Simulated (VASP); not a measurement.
## Cs3ScCl6: equation of state with PBE

The system is Cs3ScCl6.

```
Cs Sc Cl
1.0
     0.00000    5.56340    5.56340
     5.56340    0.00000    5.56340
     5.56340    5.56340    0.00000
Cs Sc Cl
3 1 6
Cartesian
  5.5634 5.5634 5.5634
  8.3451 8.3451 8.3451
  2.7817 2.7817 2.7817
  0.0000 0.0000 0.0000
  5.5634 5.5634 2.6482
  5.5634 5.5634 8.4786
  5.5634 2.6482 5.5634
  2.6482 5.5634 5.5634
  5.5634 8.4786 5.5634
  8.4786 5.5634 5.5634
```

```
Program                : VASP 6.6.1
Task                   : equation of state
Functional             : PBE
Potentials or basis    : VASP PAW PBE potentials, release 64 (Cs_sv, Sc_sv, Cl)
Cutoff                 : 520 eV
k mesh                 : 4 × 4 × 4
Occupations            : fermi-dirac, width 0.05 eV
Spin                   : no spin polarisation
Further INCAR settings : ALGO = Normal; EDIFF = 1e-07; NBANDS = 51
```

The equilibrium volume is 36.10 Å³/atom and the bulk modulus at fixed shape and positions is 23 GPa. The pressure derivative of the bulk modulus is 4.7.

Energy against volume, from the lowest point:
| volume (Å³/atom) | energy (meV/atom) |
| --- | --- |
| 32.373 | 33.72 |
| 33.061 | 21.48 |
| 33.750 | 12.29 |
| 34.439 | 5.84 |
| 35.128 | 1.82 |
| 35.817 | 0.00 |
| 36.505 | 0.16 |

All runs of the series together: 20 min on 1 thread of Intel(R) Xeon(R) Platinum 8488C (Sapphire Rapids), on a shared host.

Caveat: the cell was scaled at fixed shape and fractional positions, which overstates the stiffness of a crystal with free parameters, most of all of layers and chains. The run has no spin-orbit coupling, so splittings on Cs are missing.
